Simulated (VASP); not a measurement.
# A VASP study of BaCoSO (LDA + U): structure first, properties next, part 3 of 9

How well does LDA + U reproduce what experiment finds for BaCoSO? The cell is relaxed first, and properties follow on it. The start is a computed cell from the Materials Project.

VASP 6.6.1, plane waves and PAW; the level of theory is named at each step.

Still holding for the runs below: The magnetic state follows from one typed start and may not be the lowest. The valence top and the conduction bottom belong to opposite spins.

So far, gap on the k-mesh (eV): step 2 (full relaxation (LDA + U)) 1.15. The relaxed cell has a, b, c = 3.925, 12.528, 6.003 Å (conventional setting).

## 3. Second relaxation

Level of this step: LDA, DFT+U (Co d 5 eV), spin-polarised from a ferromagnetic start; plane waves and PAW (Ba_sv, Co, S, O) (VASP).

The basis stayed that of the start cell while the cell moved. A rerun from the cell reached resets it; the error of the finite cutoff stays.

The input, INCAR:

```
SYSTEM = BaCoSO
PREC = Accurate
ENCUT = 520
EDIFF = 1E-06
NELM = 100
ISMEAR = 0
SIGMA = 0.05
LREAL = .FALSE.
ALGO = Normal
GGA = CA
NBANDS = 46
ISPIN = 2
MAGMOM = 0 0 2 2 0 0 0 0
LDAU = .TRUE.
LDAUTYPE = 2
LDAUL = -1 2 -1 -1
LDAUU = 0 5 0 0
LDAUJ = 0 0 0 0
LDAUPRINT = 1
LASPH = .TRUE.
LMAXMIX = 4
LORBIT = 11
LWAVE = .FALSE.
LCHARG = .FALSE.
KPAR = 4
IBRION = 2
NSW = 60
ISIF = 3
EDIFFG = -0.01
```

The input, POSCAR:

```
BaCoSO
1.0
    3.9254967528      0.0000000000      0.0000000000
    0.0000000000      0.0000000000      6.0033895873
    1.9627483764     -6.2641954150      0.0000000000
Ba Co S O
2 2 2 2
Direct
    0.3872647693      0.2500000000      0.2254704613
    0.6127352307      0.7500000000      0.7745295387
    0.0948693105      0.2500000000      0.8102613790
    0.9051306895      0.7500000000      0.1897386210
    0.6917179305      0.2500000000      0.6165641390
    0.3082820695      0.7500000000      0.3834358610
    0.0000000000      0.5000000000      0.0000000000
    0.0000000000      0.0000000000      0.0000000000
```

The input, KPOINTS:

```
Automatic mesh
0
Gamma
5 3 5
0 0 0
```

The projector-augmented-wave data sets are Ba_sv, Co, S and O (LDA family, release 64).

Run with:

```console
$ mpirun -np 4 vasp_std
```

The program printed:

```text
[... set-up lines as in an earlier step ...]
 entering main loop
       N       E                     dE             d eps       ncg     rms          rms(c)
DAV:   1     0.560186108832E+03    0.56019E+03   -0.26589E+04  3312   0.134E+03
DAV:   2     0.214509682190E+02   -0.53874E+03   -0.49635E+03  3474   0.330E+02
DAV:   3    -0.485414869718E+02   -0.69992E+02   -0.67594E+02  4004   0.134E+02
DAV:   4    -0.525020651921E+02   -0.39606E+01   -0.39282E+01  4812   0.292E+01
DAV:   5    -0.526546690434E+02   -0.15260E+00   -0.15245E+00  4930   0.512E+00    0.280E+01
DAV:   6    -0.510920001919E+02    0.15627E+01   -0.82192E+01  4584   0.100E+02    0.442E+01
DAV:   7    -0.466480199123E+02    0.44440E+01   -0.30134E+01  4438   0.710E+01    0.130E+01
DAV:   8    -0.478146630389E+02   -0.11666E+01   -0.69245E+00  4704   0.136E+01    0.875E+00
DAV:   9    -0.481513422989E+02   -0.33668E+00   -0.25645E+00  5516   0.151E+01    0.313E+00
DAV:  10    -0.484537416140E+02   -0.30240E+00   -0.65378E-01  4752   0.743E+00    0.161E+00
DAV:  11    -0.484629963738E+02   -0.92548E-02   -0.10105E-01  4804   0.240E+00    0.908E-01
DAV:  12    -0.484744927970E+02   -0.11496E-01   -0.23743E-02  4848   0.127E+00    0.414E-01
DAV:  13    -0.484773459620E+02   -0.28532E-02   -0.51647E-03  4656   0.496E-01    0.257E-01
DAV:  14    -0.484780779272E+02   -0.73197E-03   -0.93449E-04  4682   0.302E-01    0.156E-01
DAV:  15    -0.484784482215E+02   -0.37029E-03   -0.70491E-04  4928   0.310E-01    0.655E-02
DAV:  16    -0.484785150093E+02   -0.66788E-04   -0.38537E-04  5082   0.175E-01    0.270E-02
DAV:  17    -0.484785181011E+02   -0.30918E-05   -0.65311E-05  4164   0.472E-02    0.188E-02
DAV:  18    -0.484785171285E+02    0.97261E-06   -0.63128E-06  4202   0.163E-02
   1 F= -.48478517E+02 E0= -.48478517E+02  d E =-.484785E+02  mag=     6.0002
 curvature:   0.00 expect dE= 0.000E+00 dE for cont linesearch  0.000E+00
 trial: gam= 0.00000 g(F)=  0.141E-04 g(S)=  0.204E-04 ort = 0.000E+00 (trialstep = 0.100E+01)
 search vector abs. value=  0.345E-04
 reached required accuracy - stopping structural energy minimisation
```

It took 50 s on 4 MPI ranks of Intel Xeon 6975P-C (Granite Rapids), shared host; peak memory 1.4 GiB; 3.3 min of CPU time.

OUTCAR, selected parts (step 3):

```text
  LATTYP: Found a base centered orthorhombic cell.
 ALAT       =     3.9254967528
 B/A-ratio  =     3.1915427827
 C/A-ratio  =     1.5293324553

 Found     18 irreducible k-points:

   ENCUT  =  520.0 eV  38.22 Ry    6.18 a.u.   7.30 11.16 12.21*2*pi/ulx,y,z

   NELECT =      62.0000    total number of electrons

atom =   3  type =  2  l = 2

 onsite density matrix

spin component  1

  0.9796  0.0000  0.0000 -0.0000  0.0000
  0.0000  0.9966 -0.0000  0.0000 -0.0000
  0.0000 -0.0000  0.9864  0.0000 -0.0038
 -0.0000  0.0000  0.0000  0.9704  0.0000
  0.0000 -0.0000 -0.0038  0.0000  0.9654

spin component  2

  0.1385 -0.0000  0.0000  0.0000  0.0000
 -0.0000  0.1562  0.0000 -0.0000  0.0000
  0.0000  0.0000  0.2795 -0.0000  0.2939
  0.0000 -0.0000 -0.0000  0.9540  0.0000
  0.0000  0.0000  0.2939  0.0000  0.8155

 occupancies and eigenvectors

  o =  0.1385  v =  0.0000  0.0000  0.0000  0.0000  0.0000  1.0000  0.0000  0.0000  0.0000  0.0000      0.0000  0.0000  0.0000  0.0000  0.0000  0.0000  0.0000  0.0000  0.0000  0.0000
  o =  0.1497  v =  0.0000  0.0000  0.0000  0.0000  0.0000  0.0000  0.0000 -0.9148 -0.0000  0.4039      0.0000  0.0000  0.0000  0.0000  0.0000  0.0000  0.0000  0.0000  0.0000  0.0000
  o =  0.1562  v =  0.0000  0.0000  0.0000  0.0000  0.0000  0.0000 -1.0000 -0.0000 -0.0000  0.0000      0.0000  0.0000  0.0000  0.0000  0.0000  0.0000  0.0000  0.0000  0.0000  0.0000
  o =  0.9453  v =  0.0000  0.0000  0.0000  0.0000  0.0000  0.0000 -0.0000 -0.4039  0.0000 -0.9148      0.0000  0.0000  0.0000  0.0000  0.0000  0.0000  0.0000  0.0000  0.0000  0.0000
  o =  0.9540  v =  0.0000  0.0000  0.0000  0.0000  0.0000  0.0000 -0.0000  0.0000  1.0000  0.0000      0.0000  0.0000  0.0000  0.0000  0.0000  0.0000  0.0000  0.0000  0.0000  0.0000
  o =  0.9647  v =  0.0000  0.0000 -0.1730  0.0000 -0.9849  0.0000  0.0000  0.0000  0.0000  0.0000      0.0000  0.0000  0.0000  0.0000  0.0000  0.0000  0.0000  0.0000  0.0000  0.0000
  o =  0.9704  v =  0.0000 -0.0000  0.0000  1.0000  0.0000  0.0000  0.0000  0.0000  0.0000  0.0000      0.0000  0.0000  0.0000  0.0000  0.0000  0.0000  0.0000  0.0000  0.0000  0.0000
  o =  0.9796  v =  1.0000  0.0000  0.0000  0.0000  0.0000  0.0000  0.0000  0.0000  0.0000  0.0000      0.0000  0.0000  0.0000  0.0000  0.0000  0.0000  0.0000  0.0000  0.0000  0.0000
  o =  0.9871  v =  0.0000 -0.0000 -0.9849  0.0000  0.1730  0.0000  0.0000  0.0000  0.0000  0.0000      0.0000  0.0000  0.0000  0.0000  0.0000  0.0000  0.0000  0.0000  0.0000  0.0000
  o =  0.9966  v =  0.0000  1.0000 -0.0000  0.0000  0.0000  0.0000  0.0000  0.0000  0.0000  0.0000      0.0000  0.0000  0.0000  0.0000  0.0000  0.0000  0.0000  0.0000  0.0000  0.0000

atom =   4  type =  2  l = 2

 onsite density matrix

spin component  1

  0.9796  0.0000  0.0000  0.0000  0.0000
  0.0000  0.9966 -0.0000  0.0000  0.0000
  0.0000 -0.0000  0.9864  0.0000 -0.0038
  0.0000  0.0000  0.0000  0.9704  0.0000
  0.0000  0.0000 -0.0038  0.0000  0.9654

spin component  2

  0.1385 -0.0000  0.0000 -0.0000  0.0000
 -0.0000  0.1562  0.0000 -0.0000 -0.0000
  0.0000  0.0000  0.2795 -0.0000  0.2939
 -0.0000 -0.0000 -0.0000  0.9540  0.0000
  0.0000 -0.0000  0.2939  0.0000  0.8155

 occupancies and eigenvectors

  o =  0.1385  v =  0.0000  0.0000  0.0000  0.0000  0.0000  1.0000  0.0000  0.0000  0.0000  0.0000      0.0000  0.0000  0.0000  0.0000  0.0000  0.0000  0.0000  0.0000  0.0000  0.0000
  o =  0.1497  v =  0.0000  0.0000  0.0000  0.0000  0.0000  0.0000  0.0000  0.9148 -0.0000 -0.4039      0.0000  0.0000  0.0000  0.0000  0.0000  0.0000  0.0000  0.0000  0.0000  0.0000
  o =  0.1562  v =  0.0000  0.0000  0.0000  0.0000  0.0000  0.0000 -1.0000  0.0000  0.0000 -0.0000      0.0000  0.0000  0.0000  0.0000  0.0000  0.0000  0.0000  0.0000  0.0000  0.0000
  o =  0.9453  v =  0.0000  0.0000  0.0000  0.0000  0.0000  0.0000  0.0000 -0.4039  0.0000 -0.9148      0.0000  0.0000  0.0000  0.0000  0.0000  0.0000  0.0000  0.0000  0.0000  0.0000
  o =  0.9540  v =  0.0000  0.0000  0.0000  0.0000  0.0000  0.0000 -0.0000 -0.0000 -1.0000 -0.0000      0.0000  0.0000  0.0000  0.0000  0.0000  0.0000  0.0000  0.0000  0.0000  0.0000
  o =  0.9647  v =  0.0000 -0.0000  0.1730 -0.0000  0.9849  0.0000  0.0000  0.0000  0.0000  0.0000      0.0000  0.0000  0.0000  0.0000  0.0000  0.0000  0.0000  0.0000  0.0000  0.0000
  o =  0.9704  v =  0.0000  0.0000 -0.0000 -1.0000 -0.0000  0.0000  0.0000  0.0000  0.0000  0.0000      0.0000  0.0000  0.0000  0.0000  0.0000  0.0000  0.0000  0.0000  0.0000  0.0000
  o =  0.9796  v =  1.0000  0.0000  0.0000  0.0000  0.0000  0.0000  0.0000  0.0000  0.0000  0.0000      0.0000  0.0000  0.0000  0.0000  0.0000  0.0000  0.0000  0.0000  0.0000  0.0000
  o =  0.9871  v =  0.0000 -0.0000 -0.9849  0.0000  0.1730  0.0000  0.0000  0.0000  0.0000  0.0000      0.0000  0.0000  0.0000  0.0000  0.0000  0.0000  0.0000  0.0000  0.0000  0.0000
  o =  0.9966  v =  0.0000  1.0000 -0.0000  0.0000  0.0000  0.0000  0.0000  0.0000  0.0000  0.0000      0.0000  0.0000  0.0000  0.0000  0.0000  0.0000  0.0000  0.0000  0.0000  0.0000

 E-fermi :   4.2663

 spin component 1
 k-point     1 :       0.0000    0.0000    0.0000
  band No.  band energies     occupation
    ...
     30       2.5056      1.00000
     31       2.5783      1.00000
     32       3.6822      1.00000
     33       3.8776      1.00000
     34       4.0552      1.00000
     35       6.9477      0.00000
     36       7.2827      0.00000
     37       7.5416      0.00000
     38       8.1194      0.00000
     39       8.9592      0.00000
    ...

 k-point     2 :       0.2000    0.0000    0.0000
  band No.  band energies     occupation
    ...
     30       2.4396      1.00000
     31       2.7550      1.00000
     32       2.8284      1.00000
     33       3.3147      1.00000
     34       3.8223      1.00000
     35       7.8913      0.00000
     36       8.2160      0.00000
     37       8.4631      0.00000
     38       8.5737      0.00000
     39       8.8443      0.00000
    ...

 k-point     3 :       0.4000    0.0000   -0.0000
  band No.  band energies     occupation
    ...
     30       2.6592      1.00000
     31       2.6884      1.00000
     32       3.1107      1.00000
     33       3.1980      1.00000
     34       3.2246      1.00000
     35       7.4683      0.00000
     36       8.4177      0.00000
     37       8.5951      0.00000
     38       9.0065      0.00000
     39       9.2656      0.00000
    ...

 k-point     4 :       0.0000    0.3333    0.0000
  band No.  band energies     occupation
    ...
     30       2.5221      1.00000
     31       3.1836      1.00000
     32       3.4429      1.00000
     33       3.5564      1.00000
     34       3.6898      1.00000
     35       7.4611      0.00000
     36       7.5567      0.00000
     37       7.6326      0.00000
     38       7.6365      0.00000
     39       8.3803      0.00000
    ...

  Total       -0.0209530     -0.0401363     -0.0364401      0.0000000     -0.0000000      0.0000000
  in kB       -0.2274056     -0.4356037     -0.3954882      0.0000000     -0.0000000      0.0000000
  external PRESSURE =      -0.3528325 kB  Pullay stress =       0.0000000 kB

  energy-cutoff  :      520.00
  volume of cell :      147.62
      direct lattice vectors                 reciprocal lattice vectors
     3.925496753  0.000000000  0.000000000     0.254744829  0.079818710  0.000000000
     0.000000000  0.000000000  6.003389587     0.000000000  0.000000000  0.166572565
     1.962748376 -6.264195415  0.000000000     0.000000000 -0.159637421  0.000000000

 POSITION                                       TOTAL-FORCE (eV/Angst)
 -----------------------------------------------------------------------------------
      1.96275     -1.41239      1.50085         0.000000      0.009205      0.000000
      3.92550     -4.85180      4.50254        -0.000000     -0.009205      0.000000
      1.96275     -5.07564      1.50085         0.000000     -0.004680      0.000000
      3.92550     -1.18856      4.50254         0.000000      0.004680      0.000000
      3.92550     -3.86228      1.50085         0.000000     -0.006296      0.000000
      1.96275     -2.40192      4.50254         0.000000      0.006296      0.000000
      0.00000      0.00000      3.00169         0.000000      0.000000      0.000000
      0.00000      0.00000      0.00000        -0.000000      0.000000      0.000000
 -----------------------------------------------------------------------------------
    total drift:                               -0.000000     -0.000000      0.000000

  FREE ENERGIE OF THE ION-ELECTRON SYSTEM (eV)
  ---------------------------------------------------
  free  energy   TOTEN  =       -48.4785171285 eV

  energy  without entropy=      -48.4785171285  energy(sigma->0) =      -48.47851713

 total charge
# of ion       s       p       d       tot
------------------------------------------
    1        2.008   5.608   0.330   7.945
    2        2.008   5.608   0.330   7.945
    3        0.400   0.495   7.213   8.109
    4        0.400   0.495   7.213   8.109
    5        1.315   2.453   0.000   3.768
    6        1.315   2.453   0.000   3.768
    7        1.539   3.433   0.000   4.973
    8        1.539   3.433   0.000   4.973
--------------------------------------------------
tot         10.524  23.979  15.085  49.589

[... 6 parts as in an earlier step ...]

[... 11 further parts left out ...]
```

CONTCAR:

```
BaCoSO
   1.00000000000000
     3.9254967528000000    0.0000000000000000    0.0000000000000000
     0.0000000000000000    0.0000000000000000    6.0033895873000001
     1.9627483764000000   -6.2641954149999997    0.0000000000000000
  Ba              Co              S               O
     2     2     2     2
Direct
     0.3872647693000033    0.2500000000000000    0.2254704612999987
     0.6127352306999967    0.7500000000000000    0.7745295387000013
     0.0948693105000018    0.2500000000000000    0.8102613789999964
     0.9051306894999982    0.7500000000000000    0.1897386209999965
     0.6917179304999976    0.2500000000000000    0.6165641389999976
     0.3082820695000024    0.7500000000000000    0.3834358610000024
     0.0000000000000000    0.5000000000000000    0.0000000000000000
     0.0000000000000000    0.0000000000000000    0.0000000000000000
```

Little changed from the start: no atom moved by 0.005 Å and no cell edge by 0.1 %.

This step gave:

```yaml
pressure: -0.03528 GPa
moment_of_the_cell_from_the_last_line_of_the_log: 6.000 μB
scf_cycles_over_all_ionic_steps: 18
least_direct_gap_on_the_k_mesh: 1.379 eV
```

It ends with a largest force of 0.009 eV/Å and a pressure of -0.04 GPa. The volume moved by under 0.01 %: the run met its threshold at the first step.

[end of part 3 of 9]

[Lines on the potential files, build, host, timing and source positions are cut from VASP's logs without a mark.]

[Logs are printed without paths, hosts, clocks, repeated set-up lines and the standing remarks that a program may print on its own settings, such as how far it seeks lower states.]

[Hosts, paths, dates, database ids (printed as entryN), source tags and the programs' standing remarks are cut or masked in the printed files.]

[A measured line is paired with the nearest computed mode of its activity, which favours agreement.]

[In band tables of VASP the shares of atoms and orbitals are scaled to a sum of 1 inside the atoms' spheres.]
